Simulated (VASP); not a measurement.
# BePd (P4/mmm) in VASP: notebook

BePd is run at these levels: r2SCAN; tasks: single point.

All numbers are computed with VASP 6.6.1; they aren't measurements. Logs are shortened: lines on timing, memory, paths and dates and some standing lists are left out, and cuts for length are marked.

## (1) The cell of the first run

The structure is tetragonal, space group P4/mmm (No. 123). Conventional cell: a = 2.729 Å, b = 2.729 Å, c = 2.855 Å, α = 90.00°, β = 90.00°, γ = 90.00°. Within 3.2 Å of Be (site symmetry 4/mmm) lie 8 Pd at 2.40 Å and 6 Be at 2.73 to 2.86 Å. Within 3.2 Å of Pd (site symmetry 4/mmm) lie 8 Be at 2.40 Å and 6 Pd at 2.73 to 2.86 Å.

## (2) Single point, r2SCAN (strain -0.030 along x and y, +0.015 along z)

Input file POSCAR:

```
BePd
1.0
    2.7286100000      0.0000000000      0.0000000000
    0.0000000000      2.7286100000      0.0000000000
    0.0000000000      0.0000000000      2.8551950000
Be Pd
1 1
Direct
    0.0000000000      0.0000000000      0.0000000000
    0.5000000000      0.5000000000      0.5000000000
```

Input file INCAR.step1:

```
SYSTEM = BePd
ALGO     = Normal         ! electronic algorithm
EDIFF    = 1E-4           ! SCF threshold, eV
ENCUT    = 520            ! plane-wave cutoff, eV
GGA      = PE             ! functional
ISMEAR   = 0              ! smearing method
LASPH    = .True.         ! aspherical terms in the spheres
LCHARG   = .False.        ! write CHGCAR
LREAL    = .False.        ! projectors in reciprocal space
LWAVE    = .True.         ! write WAVECAR
NBANDS   = 13             ! bands
NELM     = 100            ! most SCF steps
PREC     = Accurate       ! precision mode
SIGMA    = 0.15           ! smearing width, eV
```

Input file INCAR.step2:

```
SYSTEM = BePd
ALGO     = Normal         ! electronic algorithm
EDIFF    = 1E-6           ! SCF threshold, eV
ENCUT    = 520            ! plane-wave cutoff, eV
ISIF     = 2              ! what is computed and relaxed
ISMEAR   = 0              ! smearing method
ISTART   = 1            
LASPH    = .True.         ! aspherical terms in the spheres
LCHARG   = .False.        ! write CHGCAR
LMIXTAU  = .True.       
LREAL    = .False.        ! projectors in reciprocal space
LWAVE    = .False.        ! write WAVECAR
METAGGA  = R2SCAN         ! meta-GGA
NBANDS   = 13             ! bands
NELM     = 100            ! most SCF steps
PREC     = Accurate       ! precision mode
SIGMA    = 0.15           ! smearing width, eV
```

Input file KPOINTS:

```
k-points
0
Gamma
  16 16 16
  0 0 0
```

Potentials or basis: VASP PAW PBE potentials, release 64 (Be, Pd).

The run is started by

```bash
cat potpaw_PBE.64/Be/POTCAR potpaw_PBE.64/Pd/POTCAR > POTCAR
cp INCAR.step1 INCAR
mpirun -np 1 vasp_std > vasp.out
cp INCAR.step2 INCAR
mpirun -np 1 vasp_std > vasp.out
```

OUTCAR:

```text
SYSTEM = BePd
   EDIFF = 1E-6
   ENCUT = 520
   ISIF = 2
   ISMEAR = 0
   ISTART = 1
   LASPH = .True.
   LREAL = .False.
   METAGGA = R2SCAN
   NELM = 100
   PREC = Accurate

 ion  position               nearest neighbor table
   1  0.000  0.000  0.000-   2 2.40   2 2.40   2 2.40   2 2.40   2 2.40   2 2.40   2 2.40   2 2.40

   2  0.500  0.500  0.500-   1 2.40   1 2.40   1 2.40   1 2.40   1 2.40   1 2.40   1 2.40   1 2.40

  LATTYP: Found a simple tetragonal cell.
 ALAT       =     2.7286100000
 C/A-ratio  =     1.0463917526

  Lattice vectors:

 A1 = (   2.7286100000,   0.0000000000,   0.0000000000)
 A2 = (   0.0000000000,   2.7286100000,   0.0000000000)
 A3 = (   0.0000000000,   0.0000000000,   2.8551950000)

Analysis of symmetry for initial positions (statically):
=====================================================================
 Subroutine PRICEL returns:
 Original cell was already a primitive cell.

 Routine SETGRP: Setting up the symmetry group for a
 simple tetragonal supercell.

 Subroutine GETGRP returns: Found 16 space group operations
 (whereof 16 operations were pure point group operations)
 out of a pool of 16 trial point group operations.

The static configuration has the point symmetry D_4h.

Analysis of symmetry for dynamics (positions and initial velocities):
=====================================================================
 Subroutine PRICEL returns:
 Original cell was already a primitive cell.

 Routine SETGRP: Setting up the symmetry group for a
 simple tetragonal supercell.

 Subroutine GETGRP returns: Found 16 space group operations
 (whereof 16 operations were pure point group operations)
 out of a pool of 16 trial point group operations.

The dynamic configuration has the point symmetry D_4h.

 Subroutine INISYM returns: Found 16 space group operations
 (whereof 16 operations are pure point group operations),
 and found     1 'primitive' translations

----------------------------------------------------------------------------------------

                                     Primitive cell

  volume of cell :      21.2578

  direct lattice vectors                    reciprocal lattice vectors
     2.728610000  0.000000000  0.000000000     0.366486966  0.000000000  0.000000000
     0.000000000  2.728610000  0.000000000     0.000000000  0.366486966  0.000000000
     0.000000000  0.000000000  2.855195000     0.000000000  0.000000000  0.350238775

  length of vectors
     2.728610000  2.728610000  2.855195000     0.366486966  0.366486966  0.350238775

  position of ions in fractional coordinates (direct lattice)
     0.000000000  0.000000000  0.000000000
     0.500000000  0.500000000  0.500000000

  ion indices of the primitive-cell ions
   primitive index   ion index
                 1           1
                 2           2

----------------------------------------------------------------------------------------

 KPOINTS: k-points

Automatic generation of k-mesh.
 Grid dimensions read from file:
 generate k-points for:   16   16   16

 Generating k-lattice:

  Cartesian coordinates                     Fractional coordinates (reciprocal lattice)
     0.022905435  0.000000000  0.000000000     0.062500000  0.000000000  0.000000000
     0.000000000  0.022905435  0.000000000     0.000000000  0.062500000  0.000000000
     0.000000000  0.000000000  0.021889923     0.000000000  0.000000000  0.062500000

  Length of vectors
     0.022905435  0.022905435  0.021889923

  Shift w.r.t. Gamma in fractional coordinates (k-lattice)
     0.000000000  0.000000000  0.000000000

 Subroutine IBZKPT returns following result:
 ===========================================

 Found    405 irreducible k-points:

 Following reciprocal coordinates:
            Coordinates               Weight
  0.000000  0.000000  0.000000      1.000000
  0.062500  0.000000  0.000000      4.000000
  0.125000  0.000000  0.000000      4.000000
  0.187500  0.000000  0.000000      4.000000
  0.250000  0.000000  0.000000      4.000000
  0.312500  0.000000  0.000000      4.000000
[... 16 lines left out ...]
  0.437500  0.125000  0.000000      8.000000
  0.500000  0.125000  0.000000      4.000000
 [... further k-points ...]
   k-points           NKPTS =    405   k-points in BZ     NKDIM =    405   number of bands    NBANDS=     13
   number of dos      NEDOS =    301   number of ions     NIONS =      2
   total plane-waves  NPLWV =   9600
   dimension x,y,z NGX =    20 NGY =   20 NGZ =   24
   dimension x,y,z NGXF=    40 NGYF=   40 NGZF=   48
   ions per type =               1   1
   NGX,Y,Z   is equivalent  to a cutoff of  12.19, 12.19, 13.97 a.u.
   NGXF,Y,Z  is equivalent  to a cutoff of  24.37, 24.37, 27.95 a.u.
 SYSTEM =  BePd
   PREC   = accura    normal or accurate (medium, high low for compatibility)
   ISTART =      1    job   : 0-new  1-cont  2-samecut
   ICHARG =      0    charge: 1-file 2-atom 10-const
   ISPIN  =      1    spin polarized calculation?
   LNONCOLLINEAR =      F non collinear calculations
   LSORBIT =      F    spin-orbit coupling
   LASPH  =      T    aspherical Exc in radial PAW
   ENCUT  =  520.0 eV  38.22 Ry    6.18 a.u.   5.07  5.07  5.31*2*pi/ulx,y,z
   NELM   =    100;   NELMIN=  2; NELMDL=  0     # of ELM steps
   EDIFF  = 0.1E-05   stopping-criterion for ELM
   LREAL  =      F    real-space projection
   EDIFFG = 0.1E-04   stopping-criterion for IOM
   NSW    =      0    number of steps for IOM
   IBRION =     -1    ionic relax: 0-MD 1-quasi-New 2-CG
   NFREE  =      0    steps in history (QN), initial steepest desc. (CG)
   ISIF   =      2    stress and relaxation
   ISYM   =      2    0-nonsym 1-usesym 2-fastsym
   POTIM  = 0.5000    time-step for ionic-motion
   TEBEG  =    0.0;   TEEND  =   0.0 temperature during run
   PSTRESS=    0.0 pullay stress
   NELECT =      12.0000    total number of electrons
   NUPDOWN=      -1.0000    fix difference up-down
   EMIN   =  10.00;   EMAX   =-10.00  energy-range for DOS
   EFERMI =   0.00;   METHOD = LEGACY
   ISMEAR =     0;   SIGMA  =   0.15  broadening in eV -4-tet -1-fermi 0-gaus
   EFERMI_NEDOS =   21; number of points for ismear=-14 and -15
   IALGO  =     38    algorithm
   IMIX   =      4    mixing-type and parameters
     AMIX     =   0.40;   BMIX     =  1.00
     AMIX_MAG =   1.60;   BMIX_MAG =  1.00
  volume/ion in A,a.u.               =      10.63        71.73
  Fermi-wavevector in a.u.,A,eV,Ry     =   1.352993  2.556787 24.906704  1.830591
  Thomas-Fermi vector in A             =   2.480286
   LORBIT       =      0    0 simple, 1 ext, 2 COOP (PROOUT), +10 PAW based schemes
   METAGGA = R2SCAN    functional components
   LHFCALC =     F    Hartree Fock is set to
   AEXX    =    0.0000 exact exchange contribution
   IVDW    =     0    specifies the selected vdW correction
   LEPSILON=     F    determine dielectric tensor
   LRPA    =     F    only Hartree local field effects (RPA)
 non-spin polarized calculation
 Gauss-broadening in eV      SIGMA  =   0.15
  energy-cutoff  :      520.00
  volume of cell :       21.26
 maximum number of plane-waves:       588
   NGX = 11   NGY = 11   NGZ = 11

 number of electron      12.0000002 magnetization

 Free energy of the ion-electron system (eV)
  ---------------------------------------------------
  ext. energy  EPLUGINS =         0.00000000
  ---------------------------------------------------
  free energy    TOTEN  =       -28.42914676 eV

  energy without entropy =      -28.42353208  energy(sigma->0) =      -28.42633942

 E-fermi :  10.5040     XC(G=0): -13.7268

 val. band max:       10.5029078675   @ k =   0.4375   0.1250   0.4375
 cond. band min:      10.5119694994   @ k =   0.4375   0.3750   0.2500
 fundamental gap:      0.0090616319
 Fermi energy:        10.5039619282

 k-point     1 :       0.0000    0.0000    0.0000
  band No.  band energies     occupation
      1      -0.0880      2.00000
      2       4.2644      2.00000
      3       4.3855      2.00000
      4       7.8993      2.00000
      5       7.8993      2.00000
      6       8.1064      2.00000
      7      15.5161      0.00000
      8      16.9894      0.00000
      9      16.9894      0.00000
     10      25.2765      0.00000
     11      25.9049      0.00000
     12      29.4381      0.00000
     13      31.4555      0.00000

 k-point     2 :       0.0625    0.0000    0.0000
  band No.  band energies     occupation
      1      -0.0028      2.00000
      2       4.3051      2.00000
      3       4.4175      2.00000
      4       7.7956      2.00000
      5       7.9063      2.00000
      6       8.0218      2.00000
      7      15.6959      0.00000
      8      16.6241      0.00000
      9      17.1452      0.00000
     10      25.1962      0.00000
     11      26.1865      0.00000
     12      29.5064      0.00000
     13      31.4599      0.00000

 k-point     3 :       0.1250    0.0000    0.0000
  band No.  band energies     occupation
      1       0.2463      2.00000
      2       4.4024      2.00000
      3       4.5300      2.00000
      4       7.5190      2.00000
      5       7.7923      2.00000
      6       7.9261      2.00000
      7      15.7127      0.00000
      8      16.2015      0.00000
      9      17.5894      0.00000
     10      24.8642      0.00000
     11      26.8283      0.00000
     12      29.8135      0.00000
     13      31.4869      0.00000

 k-point     4 :       0.1875    0.0000    0.0000
  band No.  band energies     occupation
      1       0.6395      2.00000
      2       4.5155      2.00000
      3       4.7367      2.00000
      4       7.1468      2.00000
      5       7.4753      2.00000
      6       7.9559      2.00000
      7      14.5665      0.00000
      8      16.9582      0.00000
      9      18.2661      0.00000
     10      24.3417      0.00000
     11      27.2762      0.00000
     12      30.4170      0.00000
     13      31.5917      0.00000

 k-point     5 :       0.2500    0.0000    0.0000
  band No.  band energies     occupation
      1       1.1433      2.00000
      2       4.6381      2.00000
      3       4.9955      2.00000
      4       6.7556      2.00000
      5       7.1337      2.00000
      6       7.9913      2.00000
      7      13.4024      0.00000
      8      17.8913      0.00000
      9      19.1117      0.00000
     10      23.7370      0.00000
     11      27.4118      0.00000
     12      30.5284      0.00000
     13      30.7717      0.00000
[... 257 lines left out ...]
 k-point    22 :       0.3750    0.1250    0.0000
  band No.  band energies     occupation
      1       2.5860      2.00000
      2       4.9870      2.00000
      3       5.1689      2.00000
      4       6.2116      2.00000
      5       6.8105      2.00000
      6       7.7956      2.00000
      7      11.6502      0.00000
      8      19.4021      0.00000
      9      20.1506      0.00000
     10      23.5932      0.00000
     11      26.1672      0.00000
     12      27.6167      0.00000
     13      28.7646      0.00000

 k-point    23 :       0.4375    0.1250    0.0000
  band No.  band energies     occupation
      1       3.0572      2.00000
      2       4.8360      2.00000
      3       5.1847      2.00000
      4       6.0448      2.00000
      5       6.9936      2.00000
      6       7.8240      2.00000
      7      11.0258      0.00000
      8      19.9845      0.00000
      9      20.9211      0.00000
     10      23.6151      0.00000
     11      25.0742      0.00000
     12      26.5592      0.00000
     13      28.5916      0.00000

 k-point    24 :       0.5000    0.1250    0.0000
  band No.  band energies     occupation
      1       3.2634      2.00000
      2       4.7210      2.00000
      3       5.2058      2.00000
      4       5.9878      2.00000
      5       7.0819      2.00000
      6       7.8341      2.00000
      7      10.7974      0.00566
      8      20.2082      0.00000
      9      21.2526      0.00000
     10      23.8895      0.00000
     11      24.3972      0.00000
     12      26.1325      0.00000
     13      28.5412      0.00000

 [... further k-points ...]
[... 5 lines left out ...]
  --------------------------------------------------------------------------------------
  -------------------------------------------------------------------------------------
  Total        1.4702364      1.4702364      1.2071953      0.0000000      0.0000000      0.0000000
  in kB      110.8100197    110.8100197     90.9849151      0.0000000      0.0000000      0.0000000
  external PRESSURE =     104.2016515 kB  Pullay stress =       0.0000000 kB

 VOLUME and BASIS-vectors are now :
 -----------------------------------------------------------------------------
  energy-cutoff  :      520.00
  volume of cell :       21.26
      direct lattice vectors                 reciprocal lattice vectors
     2.728610000  0.000000000  0.000000000     0.366486966  0.000000000  0.000000000
     0.000000000  2.728610000  0.000000000     0.000000000  0.366486966  0.000000000
     0.000000000  0.000000000  2.855195000     0.000000000  0.000000000  0.350238775

 POSITION                                       TOTAL-FORCE (eV/Angst)
 -----------------------------------------------------------------------------------
      0.00000      0.00000      0.00000         0.000000      0.000000      0.000000
      1.36431      1.36431      1.42760         0.000000      0.000000      0.000000
 -----------------------------------------------------------------------------------
    total drift:                               -0.000000      0.000000      0.000000

  FREE ENERGIE OF THE ION-ELECTRON SYSTEM (eV)
  ---------------------------------------------------
  free  energy   TOTEN  =       -28.4291467587 eV

  energy  without entropy=      -28.4235320772  energy(sigma->0) =      -28.42633942
```

Wall time 1.8 min (1 thread of Intel Xeon 6975P-C (Granite Rapids), shared host); peak memory 0.23 GiB.

What came out:

```
Free energy            : -28.4291 eV
Pressure               : 10.4 GPa
Band gap on the k mesh : zero (band 6 reaches 15.88 eV, above the bottom of band 7 at 9.05 eV)
```

Caveat: the cell differs from its parent crystal (strain -0.030 along x and y, +0.015 along z); the PAW data sets were made with another functional, which shifts forces and pressure a little.

[end of part 1 of 2]
